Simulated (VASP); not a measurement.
# SrTl (Pm-3m) in VASP: further runs

Runs on SrTl. Level: PBEsol. Tasks: relaxation of cell and atoms, single point.

Everything below comes from runs of VASP 6.6.1. Logs are shortened: lines on timing, memory, paths and dates and some standing lists are left out, and cuts for length are marked.

**1. The cell of the first run**

Symmetry: Pm-3m, No. 221, cubic system. The conventional cell has a = 4.032 Å, b = 4.032 Å, c = 4.032 Å, α = 90.00°, β = 90.00°, γ = 90.00°. Sr (site symmetry m-3m) has 8 Tl at 3.49 Å and 6 Sr at 4.03 Å within 4.6 Å. Within 4.6 Å of Tl (site symmetry m-3m) lie 8 Sr at 3.49 Å and 6 Tl at 4.03 Å.

**2. Relaxation of cell and atoms, PBEsol**

The input, INCAR:

```
SYSTEM = SrTl
PREC = Accurate
ENCUT = 500
EDIFF = 1E-7
ISMEAR = 0
SIGMA = 0.1
LREAL = .FALSE.
LASPH = .TRUE.
NELM = 120
ALGO = Normal
ISIF = 3
LWAVE = .FALSE.
LCHARG = .FALSE.
GGA = PS
IBRION = 2
NSW = 60
EDIFFG = -0.01
GGA_COMPAT = .FALSE.
NELMIN = 4
```

The input, KPOINTS:

```
regular mesh
0
G
  4 4 4
  0 0 0
```

The input, POSCAR:

```
SrTl
1.0
    4.0320000000      0.0000000000      0.0000000000
    0.0000000000      4.0320000000      0.0000000000
    0.0000000000      0.0000000000      4.0320000000
Sr Tl
1 1
Direct
    0.0000000000      0.0000000000      0.0000000000
    0.5000000000      0.5000000000      0.5000000000
```

Potentials or basis: VASP PAW PBE potentials, release 64 (Sr_sv, Tl_d).

Launch:

```sh
$ cat potpaw_PBE.64/Sr_sv/POTCAR potpaw_PBE.64/Tl_d/POTCAR > POTCAR
$ mpirun -np 1 vasp_std > vasp.out
```

OUTCAR:

```text
SYSTEM = SrTl
   PREC = Accurate
   ENCUT = 500
   EDIFF = 1E-7
   ISMEAR = 0
   LREAL = .FALSE.
   LASPH = .TRUE.
   NELM = 120
   ISIF = 3
   GGA = PS
   IBRION = 2
   NSW = 60
   EDIFFG = -0.01
   NELMIN = 4

 ion  position               nearest neighbor table
   1  0.000  0.000  0.000-   2 3.49   2 3.49   2 3.49   2 3.49   2 3.49   2 3.49   2 3.49   2 3.49

   2  0.500  0.500  0.500-   1 3.49   1 3.49   1 3.49   1 3.49   1 3.49   1 3.49   1 3.49   1 3.49

  LATTYP: Found a simple cubic cell.
 ALAT       =     4.0320000000

  Lattice vectors:

 A1 = (   4.0320000000,   0.0000000000,   0.0000000000)
 A2 = (   0.0000000000,   4.0320000000,   0.0000000000)
 A3 = (   0.0000000000,   0.0000000000,   4.0320000000)

Analysis of symmetry for initial positions (statically):
=====================================================================
 Subroutine PRICEL returns:
 Original cell was already a primitive cell.

 Routine SETGRP: Setting up the symmetry group for a
 simple cubic supercell.

 Subroutine GETGRP returns: Found 48 space group operations
 (whereof 48 operations were pure point group operations)
 out of a pool of 48 trial point group operations.

The static configuration has the point symmetry O_h .

Analysis of symmetry for dynamics (positions and initial velocities):
=====================================================================
 Subroutine PRICEL returns:
 Original cell was already a primitive cell.

 Routine SETGRP: Setting up the symmetry group for a
 simple cubic supercell.

 Subroutine GETGRP returns: Found 48 space group operations
 (whereof 48 operations were pure point group operations)
 out of a pool of 48 trial point group operations.

The dynamic configuration has the point symmetry O_h .

 Subroutine INISYM returns: Found 48 space group operations
 (whereof 48 operations are pure point group operations),
 and found     1 'primitive' translations

----------------------------------------------------------------------------------------

                                     Primitive cell

  volume of cell :      65.5483

  direct lattice vectors                    reciprocal lattice vectors
     4.032000000  0.000000000  0.000000000     0.248015873  0.000000000  0.000000000
[... 62 lines left out ...]
   PREC   = accura    normal or accurate (medium, high low for compatibility)
   ISTART =      0    job   : 0-new  1-cont  2-samecut
   ICHARG =      2    charge: 1-file 2-atom 10-const
   ISPIN  =      1    spin polarized calculation?
   LNONCOLLINEAR =      F non collinear calculations
   LSORBIT =      F    spin-orbit coupling
   LASPH  =      T    aspherical Exc in radial PAW
   ENCUT  =  500.0 eV  36.75 Ry    6.06 a.u.   7.35  7.35  7.35*2*pi/ulx,y,z
   NELM   =    120;   NELMIN=  4; NELMDL= -5     # of ELM steps
   EDIFF  = 0.1E-06   stopping-criterion for ELM
   LREAL  =      F    real-space projection
   EDIFFG = -.1E-01   stopping-criterion for IOM
   NSW    =     60    number of steps for IOM
   IBRION =      2    ionic relax: 0-MD 1-quasi-New 2-CG
   NFREE  =      1    steps in history (QN), initial steepest desc. (CG)
   ISIF   =      3    stress and relaxation
   ISYM   =      2    0-nonsym 1-usesym 2-fastsym
   POTIM  = 0.5000    time-step for ionic-motion
   TEBEG  =    0.0;   TEEND  =   0.0 temperature during run
   PSTRESS=    0.0 pullay stress
   NELECT =      23.0000    total number of electrons
   NUPDOWN=      -1.0000    fix difference up-down
   EMIN   =  10.00;   EMAX   =-10.00  energy-range for DOS
   EFERMI =   0.00;   METHOD = LEGACY
   ISMEAR =     0;   SIGMA  =   0.10  broadening in eV -4-tet -1-fermi 0-gaus
   EFERMI_NEDOS =   21; number of points for ismear=-14 and -15
   IALGO  =     38    algorithm
   IMIX   =      4    mixing-type and parameters
     AMIX     =   0.40;   BMIX     =  1.00
     AMIX_MAG =   1.60;   BMIX_MAG =  1.00
  volume/ion in A,a.u.               =      32.77       221.17
  Fermi-wavevector in a.u.,A,eV,Ry     =   1.154685  2.182039 18.140618  1.333298
  Thomas-Fermi vector in A             =   2.291320
   LORBIT       =      0    0 simple, 1 ext, 2 COOP (PROOUT), +10 PAW based schemes
   GGA     = PS    functional components
   LHFCALC =     F    Hartree Fock is set to
   AEXX    =    0.0000 exact exchange contribution
   IVDW    =     0    specifies the selected vdW correction
   LEPSILON=     F    determine dielectric tensor
   LRPA    =     F    only Hartree local field effects (RPA)
 conjugate gradient relaxation of ions
 non-spin polarized calculation
 Gauss-broadening in eV      SIGMA  =   0.10
  energy-cutoff  :      500.00
  volume of cell :       65.55
 maximum number of plane-waves:      1743
 NGX is ok and might be reduce to    30
   NGX = 15   NGY = 15   NGZ = 15

--------------------------------------- Ionic step        1  -------------------------------------------

 number of electron      23.0000007 magnetization

 Free energy of the ion-electron system (eV)
  ---------------------------------------------------
  ext. energy  EPLUGINS =         0.00000000
  ---------------------------------------------------
  free energy    TOTEN  =        -5.19336945 eV

  energy without entropy =       -5.16371472  energy(sigma->0) =       -5.17854208

------------------------ aborting loop because EDIFF is reached ----------------------------------------

  FORCE on cell =-STRESS in cart. coord.  units (eV):
  Direction    XX          YY          ZZ          XY          YZ          ZX
  --------------------------------------------------------------------------------------
  -------------------------------------------------------------------------------------
  Total       -0.1977377     -0.1977377     -0.1977377      0.0000000     -0.0000000      0.0000000
  in kB       -4.8332410     -4.8332410     -4.8332410      0.0000000     -0.0000000      0.0000000
  external PRESSURE =      -4.8332410 kB  Pullay stress =       0.0000000 kB
[... 59 lines left out ...]
--------------------------------------- Ionic step        3  -------------------------------------------

 number of electron      23.0000010 magnetization

 Free energy of the ion-electron system (eV)
  ---------------------------------------------------
  ext. energy  EPLUGINS =         0.00000000
  ---------------------------------------------------
  free energy    TOTEN  =        -5.19555537 eV

  energy without entropy =       -5.16999567  energy(sigma->0) =       -5.18277552

 E-fermi :   4.3550     XC(G=0):  -9.5401

 val. band max:        4.3057582839   @ k =   0.2500   0.2500   0.2500
 cond. band min:       4.3682065832   @ k =   0.2500   0.2500   0.0000
 fundamental gap:      0.0624482994
 Fermi energy:         4.3550260494

 k-point     1 :       0.0000    0.0000    0.0000
  band No.  band energies     occupation
      1     -31.1433      2.00000
      2     -13.1190      2.00000
      3     -13.1190      2.00000
      4     -13.1190      2.00000
      5      -7.0269      2.00000
      6      -7.0269      2.00000
      7      -6.8971      2.00000
      8      -6.8971      2.00000
      9      -6.8971      2.00000
     10      -3.5459      2.00000
     11       5.7025      0.00000
     12       5.7025      0.00000
     13       7.3906      0.00000
     14       7.3906      0.00000
[... 190 lines left out ...]
  FREE ENERGIE OF THE ION-ELECTRON SYSTEM (eV)
  ---------------------------------------------------
  free  energy   TOTEN  =        -5.1955553677 eV

  energy  without entropy=       -5.1699956662  energy(sigma->0) =       -5.18277552

 reached required accuracy - stopping structural energy minimisation
```

OSZICAR:

```text
N       E                     dE             d eps       ncg     rms          rms(c)
DAV:   1     0.104612364851E+03    0.10461E+03   -0.11617E+04   300   0.134E+03
DAV:   2    -0.241632241950E+01   -0.10703E+03   -0.10595E+03   377   0.271E+02
DAV:   3    -0.527356037555E+01   -0.28572E+01   -0.28430E+01   531   0.373E+01
[... 30 lines left out ...]
DAV:   6    -0.519555557339E+01   -0.10433E-04   -0.23359E-05   471   0.296E-02    0.137E-02
DAV:   7    -0.519555534919E+01    0.22420E-06   -0.12373E-06   330   0.774E-03    0.249E-03
DAV:   8    -0.519555524018E+01    0.10900E-06   -0.14000E-07   206   0.308E-03    0.267E-03
DAV:   9    -0.519555535714E+01   -0.11695E-06   -0.24714E-08   150   0.113E-03    0.302E-04
DAV:  10    -0.519555536772E+01   -0.10577E-07   -0.81514E-09   150   0.571E-04
   3 F= -.51955554E+01 E0= -.51827755E+01  d E =-.218592E-02
```

CONTCAR:

```text
SrTl
   1.00000000000000
     4.0040414568132690   -0.0000000000000000    0.0000000000000000
     0.0000000000000000    4.0040414568132690    0.0000000000000000
     0.0000000000000000   -0.0000000000000000    4.0040414568132690
  Sr              Tl
     1     1
Direct
     0.0000000000000000    0.0000000000000000    0.0000000000000000
     0.5000000000000000    0.5000000000000000    0.5000000000000000

  0.00000000E+00  0.00000000E+00  0.00000000E+00
  0.00000000E+00  0.00000000E+00  0.00000000E+00
```

It took 20 s on 1 thread of Intel Xeon 8481C, shared host; peak memory 0.18 GiB.

What came out:

| Property | Result |
| --- | --- |
| Free energy | -5.1956 eV |
| Relaxed volume | 32.10 Å³/atom |
| Relaxed cell | a = 4.004 Å, b = 4.004 Å, c = 4.004 Å, α = 90.00°, β = 90.00°, γ = 90.00° |
| Space group after relaxing (to 0.1 Å) | Pm-3m (No. 221) |
| Energy gained by relaxing | 1.1 meV/atom |
| Ionic steps | 3 |
| Pressure after relaxing | 0.0 GPa |
| Band gap on the k mesh | zero (an odd number of electrons rules out a gap without spin polarisation) |

Step by step:
```
step  energy change (eV)  largest force (eV/Å)  pressure (GPa)  volume (Å³)
   1              0.0000                0.0000           -0.48        65.55
   2             -0.0019                0.0000           -0.17        64.61
   3             -0.0022                0.0000           -0.01        64.19
```

Final structure:
```
CELL_PARAMETERS angstrom
4.00404 0.00000 0.00000
0.00000 4.00404 0.00000
0.00000 0.00000 4.00404
ATOMIC_POSITIONS crystal
Sr 0.00000 0.00000 0.00000
Tl 0.50000 0.50000 0.50000
```

Caveat: the k points lie up to 0.39 Å⁻¹ apart in the final cell, too coarse for converged energies and pressures of a metal; the PAW data sets were made with another functional, which shifts forces and pressure a little; spin-orbit coupling is left out, which moves the levels of the heavy elements.

**3. Single point, PBEsol**

This run uses another cell than the first one, of 32.01 Å³/atom.

The input, INCAR:

```
SYSTEM = SrTl
PREC     = Accurate       ! precision mode
ENCUT    = 500            ! plane-wave cutoff, eV
EDIFF    = 1E-6           ! SCF threshold, eV
ISMEAR   = 0              ! smearing method
SIGMA    = 0.1            ! smearing width, eV
LREAL    = .FALSE.        ! projectors in reciprocal space
LASPH    = .TRUE.         ! aspherical terms in the spheres
NELM     = 120            ! most SCF steps
ALGO     = Normal         ! electronic algorithm
ISIF     = 2              ! what is computed and relaxed
LWAVE    = .FALSE.        ! write WAVECAR
LCHARG   = .FALSE.        ! write CHGCAR
GGA      = PS             ! functional
NBANDS   = 18             ! bands
GGA_COMPAT= .FALSE.
```

The input, KPOINTS:

```
Automatic mesh
0
G
  4 4 4
  0 0 0
```

The input, POSCAR:

```
SrTl
1.0
    4.0002649730      0.0000000000      0.0000000000
    0.0000000000      4.0002649730      0.0000000000
    0.0000000000      0.0000000000      4.0002649730
Sr Tl
1 1
Direct
    0.0000000000      0.0000000000      0.0000000000
    0.5000000000      0.5000000000      0.5000000000
```

Potentials or basis: VASP PAW PBE potentials, release 64 (Sr_sv, Tl_d).

Launch:

```sh
$ cat potpaw_PBE.64/Sr_sv/POTCAR potpaw_PBE.64/Tl_d/POTCAR > POTCAR
$ mpirun -np 1 vasp_std > vasp.out
```

It took 8.7 s on 1 thread of Intel Xeon 8481C, shared host; peak memory 0.17 GiB.

It converged, with:

| Quantity | Value |
| --- | --- |
| Free energy | -5.1952 eV |
| Pressure | 0.1 GPa |
| Band gap on the k mesh | zero (an odd number of electrons rules out a gap without spin polarisation) |

Levels at points of the mesh, in eV from the Fermi level:
```
           k point  band 9  band 10  band 11  band 12  band 13  band 14
(0.00, 0.00, 0.00)  -11.25    -7.91     1.35     1.35     3.04     3.04
(0.50, 0.00, 0.00)  -11.22    -6.32    -2.95     1.72     1.73     1.73
(0.50, 0.50, 0.00)  -11.12    -5.93    -0.73    -0.73     1.10     3.91
(0.50, 0.50, 0.50)  -11.11    -4.60    -1.41    -1.41    -1.41     4.60
```

Caveat: the k points lie up to 0.39 Å⁻¹ apart, too coarse for converged energies and pressures of a metal; the PAW data sets were made with another functional, which shifts forces and pressure a little; spin-orbit coupling is left out, which moves the levels of the heavy elements.

The gap in the log of VASP goes by the Fermi energy; the results here count the filled bands.